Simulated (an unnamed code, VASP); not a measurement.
# Cross-check of HfS2 between VASP and the unnamed code, part 2 of 2

Aim: how closely do two programs agree when they are given the same cell, functional and k mesh? The cell is taken from a series of runs on this material, whose earlier steps may have relaxed, scaled, displaced or heated it; both programs get it as it stands.

VASP 6.6.1 and the unnamed code.

So far: The structure; VASP: zone-centre phonons, PBE with D3(BJ).

## 3. The unnamed code: zone-centre phonons, PBE with D3(BJ)

Level of this step: the unnamed code beside VASP: Kohn-Sham DFT, plane waves, PBE with D3(BJ) (unnamed code).

The unnamed code runs on its PAW soft_1 files.

The same cell, functional and mesh now go to the unnamed code, which takes its cutoff from its data sets.

Input file input.yaml:

```yaml
crystal:
  lattice:
    - [3.6126109461, 0.0, 0.0]
    - [-1.806305473, 3.1286128533, 0.0]
    - [0.0, 0.0, 5.5950711953]
  atoms:
    - { symbol: S, position: [0.6666666672, 0.3333333328, 0.7415755551] }
    - { symbol: S, position: [0.3333333328, 0.6666666672, 0.2584244449] }
    - { symbol: Hf, position: [0.0, 0.0, 0.0] }
kpoints:
  mp_grid: { grid: [12, 12, 8] }
hamiltonian:
  xc: pbe
  dispersion: d3bj
  pseudopotentials: { kind: paw, paw: { folder: soft_1 } }
scf:
  occupations: { method: fixed }
output:
  eigenvalues: true
phonons:
  method: dfpt
  dielectric: true
  rigid_motions: translations
```

Command:

```console
$ dft run input.yaml --threads 4 --pin off --max-ram 10240MiB --backend cpu --events-out ev --progress --plain --runs-dir out
```

Numbers of over 12 decimals in the logs are rounded to 6 here.

The program printed:

```text
Engine: dft, aarch64-unknown-linux-gnu
Pseudopotentials: kind: paw
Pseudopotential: S, paw, valence charge 6, recommended cutoff 420 eV (normal), soft_1/S.paw
Pseudopotential: Hf, paw, valence charge 26, recommended cutoff 420 eV (normal), soft_1/Hf.paw
Functional definition: PBE
  parameter kappa = 0.804
  parameter beta = 0.066725
  exchange = pbe_x(kappa = kappa, mu = beta*pi^2/3)
  correlation = pbe_c(beta = beta)
Crystal: 3 atoms, lattice volume = 63.238 Å³
Basis set: ecut = 420 eV, 1243 PW (Γ), exchange–correlation on 50×50×80 points (8 copies of the dense FFT grid, shifted against one another)
Bands: 23, of which v1, the nominal top of the filled ones, is band 19 counted from 1 (18 counted from 0)
Symmetry: 12 space group operations
k-points: 320 of 1152 (irreducible under 2 space group operations, time reversal used)
Non-local potential: S, projectors of the file, l = 0: 2, l = 1: 2, l = 2: 1
Non-local potential: Hf, projectors of the file, l = 0: 3, l = 1: 2, l = 2: 2, l = 3: 3
PAW form: soft (Blöchl's): semilocal exchange-correlation on the pseudo side does not see the compensation charge
PAW one-centre angular grid: S, 110 points (default); XC on 64 Gauss nodes
PAW one-centre angular grid: Hf, 590 points (default); XC on 64 Gauss nodes
Initial density: superposition of atomic densities (chi_scale 0.1, normalization cell, long waves kept (reshape's long-wave potential 0.05 eV rms))
Initial wavefunctions: pseudopotential atomic-orbital guess
Functional: x = pbe(κ = 0.804, μ = 0.219515), c = pbe(β = 0.066725)
SCF iter   1: F=—  HF=-17533.528872 eV  |F-HF|=—  |Δ(HF+E_count)|=         —  Δρ=6.21e-2  dr2=7.01e0  ethr=3.10e-3  ⟨swp⟩=4.7  Hψ=29035  notcnv=0  defer=594
preconditioner: auto → Resta (q_TF=auto, 2.506 Å⁻¹)  ε∞=5.3  [insulator: Δε(μ)=0.134 eV  Ē_g=12.402 eV  n_scr=22 (ndim 8)  ℏωp=25.6 eV  f_vac=0.008  ε∞_Penn≈5.3]
SCF iter   2: F=—  HF=-17532.192035 eV  |F-HF|=—  |Δ(HF+E_count)|=    1.34e0  Δρ=2.48e-2  dr2=6.39e-1  ethr=3.10e-3  ⟨swp⟩=3.2  Hψ=16951  notcnv=0  defer=546
SCF iter   3: F=—  HF=-17532.021445 eV  |F-HF|=—  |Δ(HF+E_count)|=   1.71e-1  Δρ=1.22e-2  dr2=1.31e-1  ethr=1.68e-3  ⟨swp⟩=2.0  Hψ=12795  notcnv=0  defer=620
SCF iter   4: F=—  HF=-17531.995204 eV  |F-HF|=—  |Δ(HF+E_count)|=   2.62e-2  Δρ=5.84e-3  dr2=2.11e-2  ethr=3.46e-4  ⟨swp⟩=2.1  Hψ=14125  notcnv=0  defer=615
SCF iter   5: F=—  HF=-17531.996692 eV  |F-HF|=—  |Δ(HF+E_count)|=   1.49e-3  Δρ=1.94e-3  dr2=2.35e-3  ethr=5.56e-5  ⟨swp⟩=2.0  Hψ=12693  notcnv=0  defer=633
SCF iter   6: F=—  HF=-17531.997973 eV  |F-HF|=—  |Δ(HF+E_count)|=   1.28e-3  Δρ=4.25e-4  dr2=1.36e-4  ethr=6.19e-6  ⟨swp⟩=2.0  Hψ=12826  notcnv=0  defer=635
SCF iter   7: F=—  HF=-17531.998205 eV  |F-HF|=—  |Δ(HF+E_count)|=   2.33e-4  Δρ=1.19e-4  dr2=1.59e-5  ethr=3.57e-7  ⟨swp⟩=2.0  Hψ=13521  notcnv=0  defer=472
SCF iter   8: F=—  HF=-17531.998230 eV  |F-HF|=—  |Δ(HF+E_count)|=   2.52e-5  Δρ=3.00e-5  dr2=6.05e-7  ethr=4.20e-8  ⟨swp⟩=2.0  Hψ=12160  notcnv=0  defer=285
SCF iter   9: F=—  HF=-17531.998233 eV  |F-HF|=—  |Δ(HF+E_count)|=   2.30e-6  Δρ=8.93e-6  dr2=6.82e-8  ethr=1.59e-9  ⟨swp⟩=2.1  Hψ=12197  notcnv=0  defer=69
SCF iter  10: F=—  HF=-17531.998233 eV  |F-HF|=—  |Δ(HF+E_count)|=   1.30e-7  Δρ=2.37e-6  dr2=5.41e-9  ethr=1.80e-10  ⟨swp⟩=2.0  Hψ=13383  notcnv=0  defer=69
SCF iter  11: F=—  HF=-17531.998233 eV  |F-HF|=—  |Δ(HF+E_count)|=   5.00e-9  Δρ=1.05e-6  dr2=1.39e-9  ethr=1.42e-11  ⟨swp⟩=2.0  Hψ=12168  notcnv=0  defer=69
SCF iter  12: F=-17531.998233 eV  HF=-17531.998233 eV  |F-HF|=2.55e-11  |Δ(HF+E_count)|=  1.09e-10  Δρ=1.94e-7  dr2=2.78e-11  ethr=1.00e-12  ⟨swp⟩=10.0  Hψ=54374  notcnv=0
SCF 1 converged in 12 iterations: F = -17531.998233 eV  dr2 = 2.78e-11
  greatest PAW one-centre occupation: 0.999 electrons in one spin orbital (limit 2), on the Hf atom at site 2 (counted from 0), in its partial waves of l = 0
DFPT response loops at Γ: preconditioner auto → Resta (q_TF=auto, 2.506 Å⁻¹)  ε∞=9.3 (no band partly filled); β = 1.00, the filter's whole step (`scf.mixing.beta` (0.50) is not read by the response loops at its default; to damp them type it under 1.00, their step now; it binds the ground state too); Broyden in place of MSR1
── the response to a field inside a basis, on 12×12×8 k-points: an SCF that follows is theirs, and a resumed run solves both again ──
Bands: 20, of which v1, the nominal top of the filled ones, is band 19 counted from 1 (18 counted from 0)
k-points: 312 of 1152 (irreducible under 4 space group operations)
Initial density: handed on by an earlier stage of this run
Initial wavefunctions: pseudopotential atomic-orbital guess (no wavefunctions were taken with the density)
Eigensolver: Dense (312 Hₖ)
SCF iter   1: F=—  HF=-17531.993769 eV  |F-HF|=—  |Δ(HF+E_count)|=         —  Δρ=1.06e-4  dr2=1.13e-6  ethr=1.00e-1
preconditioner: auto → Resta (q_TF=auto, 2.506 Å⁻¹)  ε∞=7.5  [insulator: Δε(μ)=0.798 eV  Ē_g=10.035 eV  n_scr=22 (ndim 8)  ℏωp=25.6 eV  f_vac=0.029  ε∞_Penn≈7.5]
SCF iter   2: F=—  HF=-17531.993769 eV  |F-HF|=—  |Δ(HF+E_count)|=   5.48e-7  Δρ=7.34e-5  dr2=1.64e-6  ethr=2.97e-9
SCF iter   3: F=—  HF=-17531.993769 eV  |F-HF|=—  |Δ(HF+E_count)|=   2.64e-7  Δρ=3.70e-5  dr2=2.28e-7  ethr=2.97e-9
SCF iter   4: F=-17531.993769 eV  HF=-17531.993769 eV  |F-HF|=3.68e-8  |Δ(HF+E_count)|=   2.21e-7  Δρ=1.54e-5  dr2=4.99e-8  ethr=6.01e-10
SCF 1 converged in 4 iterations: F = -17531.993769 eV  dr2 = 4.99e-8
DFPT response loops at Γ: preconditioner auto → Resta (q_TF=auto, 2.506 Å⁻¹)  ε∞=8.7 (no band partly filled); β = 1.00, the filter's whole step (`scf.mixing.beta` (0.50) is not read by the response loops at its default; to damp them type it under 1.00, their step now; it binds the ground state too); Broyden in place of MSR1
SCF converged after 12 iterations
Free energy (F): -17531.998233 eV
Harris-Foulkes:  -17531.998233 eV  (|F-HF|=2.55e-11)
Internal energy: -17531.998233 eV  (E = F + TS)
E sigma→0 (E₀):  -17531.998233 eV
Fermi energy:    9.680032 eV
--- Per-component energies (eV) ---
  E_band       = -197.727229
  E_kinetic    = 617.540210
  E_local      = -9074.877073  (includes V_loc(G=0)·N_el)
  E_nonlocal   = 130.137983
  E_hartree    = 4314.454487
  E_xc         = -444.464889
  E_vxc        = -420.354032  (∫ρ·V_xc dr)
  E_paw        = -8914.934835  (= ΣΔE_a)
  E_vpaw       = -79.083483  (= ΣTr[D̂ρ^β])
  E_aug_tail   = 0.000081  (compensation charges beyond the density's cutoff)
  E_ewald      = -4158.799686
  E_disp       = -1.054511  (pairwise vdW)
  E_smearing   = -0.000000  (= −TS)
  E_closure    = -0.000000  (closes the sum)
  Σ components = -17531.998233   (vs F -17531.998233, Δ=0.00e0)
--- Band table (eV; the first three rows and the last of 320) ---
  k-point 0: bands = [... 15 lower, 6.5097, 9.3015, 9.3015, 9.6800, 11.3311, 11.3311, 11.9386, 14.5730]
  k-point 1: bands = [... 15 lower, 6.5205, 9.2642, 9.2642, 9.3470, 11.3198, 11.3198, 12.0213, 14.6663]
  k-point 2: bands = [... 15 lower, 6.5475, 8.5987, 9.1760, 9.1760, 11.2919, 11.2919, 12.1279, 14.9051]
  k-point 319: bands = [... 15 lower, 6.6221, 6.8893, 7.5593, 8.0099, 11.8758, 12.0853, 13.4690, 14.8386]
--- Phonons (Γ-DFPT): 4 representative perturbations + reference, on 320 of 1152 k-points (Σ response iterations 14) ---
  k mesh reduced under 2 symmetry operations, with k and −k counted as one. Each operation leaves every solved perturbation unchanged. A smaller set is not considered because the run solves the response to a homogeneous field
  ASR residual: 5.742e-5 → 0.000e0 eV/Å²; symmetrization residual: 6.079e-5 eV/Å²
  pairwise dispersion correction: d3bj (s6 = 1.0, s8 = 0.7875, a1 = 0.4289, a2_bohr = 4.4407), with the weights of each atom's references fixed at the reference crystal's, and the forces and stress that the weights' published response gives there kept as a pressure on the atom's counted neighbours (hamiltonian.dispersion)
  ASR residual per site (eV/Å²): 4.18e-5 4.18e-5 5.74e-5
  Γ frequencies (cm⁻¹): 0.00 0.00 0.00 155.31 155.31 261.10 261.10 302.65 335.81
  ε∞ (high-frequency dielectric tensor):
       10.919991    -0.000000    -0.000000
       -0.000000    10.919991     0.000000
       -0.000000     0.000000     6.372961
  ε⁰ (static dielectric tensor: ions relaxed, cell fixed):
       41.429975    -0.000000    -0.000000
       -0.000000    41.429975     0.000000
       -0.000000     0.000000     7.178064
  ε⁰ − ε∞ (ionic part):
       30.509984    -0.000000    -0.000000
       -0.000000    30.509984     0.000000
       -0.000000     0.000000     0.805103
  softest optical mode at Γ: 155.31 cm⁻¹; the repairs (sum rule, projections) moved no ω² at Γ by more than (2.23 cm⁻¹)²
  Born effective charges Z* (e; rows j = field, columns β = displacement):
    site 0:
        -3.33967    0.00000    0.00000
         0.00000   -3.33967   -0.00000
         0.00000   -0.00000   -1.05720
    site 1:
        -3.33967    0.00000    0.00000
         0.00000   -3.33967   -0.00000
         0.00000   -0.00000   -1.05720
    site 2:
         6.67935   -0.00000   -0.00000
        -0.00000    6.67935    0.00000
        -0.00000    0.00000    2.11440
  Z* charge neutrality: 2.997e-3 e pre-enforcement
  solved inside a basis spanned on kpoints, on 12×12×8 k-points, its susceptibility summed on 16×16×10: ε∞ is read to err by 3.4e-2, Z* by 4.1e-2 e (field_mesh: kpoints solves on kpoints); Z* is corrected for what the basis lacks
  optical modes at Γ without the LO–TO term, one row a degenerate level:
      ω (cm⁻¹)  modes    IR ((D/Å)²/amu)
        155.31      2            43.6379
        261.10      2             0.0000
        302.65      1             2.1865
        335.81      1             0.0000
  optical modes at Γ + LO–TO along q̂ = [1.0000, 0.0000, 0.0000]:
      ω (cm⁻¹)  modes    IR ((D/Å)²/amu)
        155.31      1            21.8190
        261.10      2             0.0000
[...]
optical modes at Γ + LO–TO along q̂ = [0.0000, 1.0000, 0.0000]:
      ω (cm⁻¹)  modes    IR ((D/Å)²/amu)
[...]
261.10      2             0.0000
        302.51      1            21.8190
        302.65      1             2.1865
        335.81      1             0.0000
  optical modes at Γ + LO–TO along q̂ = [0.0000, 0.0000, 1.0000]:
      ω (cm⁻¹)  modes    IR ((D/Å)²/amu)
        155.31      2            43.6379
        261.10      2             0.0000
        321.19      1             2.1865
        335.81      1             0.0000
```

It took 2.1 min on 4 threads of Arm Neoverse V2, shared host; peak memory 2 GiB.

In the SCF lines HF is the Harris–Foulkes energy and dr2 the Hartree energy of the density residual, in eV; the loop may stop once dr2 is under the threshold and the program's other checks hold. Hψ counts applications of the Hamiltonian.

## 4. Side by side

Known differences besides the potentials themselves: fixed occupations in the unnamed code, narrow Gaussian smearing in VASP; the data sets hold 38 valence electrons in the unnamed code (on its PAW soft_1 files) and 22 in VASP; the cutoff is 420 eV in the unnamed code and 500 eV in VASP; the unnamed code takes the dispersion share of the force constants at frozen C6 weights, VASP differentiates the full forces; VASP uses finite displacements, the unnamed code perturbation theory. Total energies have different zeros and are not compared.

Both answers:

| quantity | unnamed code | VASP | difference |
| --- | --- | --- | --- |
| optical mode 1 to 2 (cm⁻¹) | 155.3 | 153.2 | +1.35 % |
| optical mode 3 to 4 (cm⁻¹) | 261.1 | 260.3 | +0.32 % |
| optical mode 5 (cm⁻¹) | 302.6 | 303.0 | -0.11 % |
| optical mode 6 (cm⁻¹) | 335.8 | 335.9 | -0.04 % |

Modes are paired by rising frequency, not by their patterns, so a pair may set unlike modes beside each other; they are those without the splitting of longitudinal modes.

## 5. Outcome

```json
{"r.m.s. difference of the optical zone-centre modes, each program's sorted by frequency (zone-centre phonons, PBE with D3(BJ))": "1.3 cm⁻¹", "difference in optical mode 1 to 2 (zone-centre phonons, PBE with D3(BJ))": "+1.3 %"}
```

The r.m.s. difference of the optical zone-centre modes, each program's sorted by frequency is 1.3 cm⁻¹ (zone-centre phonons, PBE with D3(BJ)). The data sets hold unlike numbers of valence electrons (38 in the unnamed code and 22 in VASP), so part of the differences may come from the potentials. Among the rows given in per cent, the largest difference of the zone-centre phonons, PBE with D3(BJ) pair is in optical mode 1 to 2, +1.3 %. How closely two codes agree says nothing of how well the functional describes the real material.

[Lines on the potential files, build, host, timing and source positions are cut from VASP's logs without a mark.]

[Logs are printed without paths, hosts, clocks, repeated set-up lines and the standing remarks that a program may print on its own settings, such as how far it seeks lower states.]

[Hosts, paths, dates, database ids (printed as entryN), source tags and the programs' standing remarks are cut or masked in the printed files.]

[VASP runs that did not converge can be left out without a line of their own.]
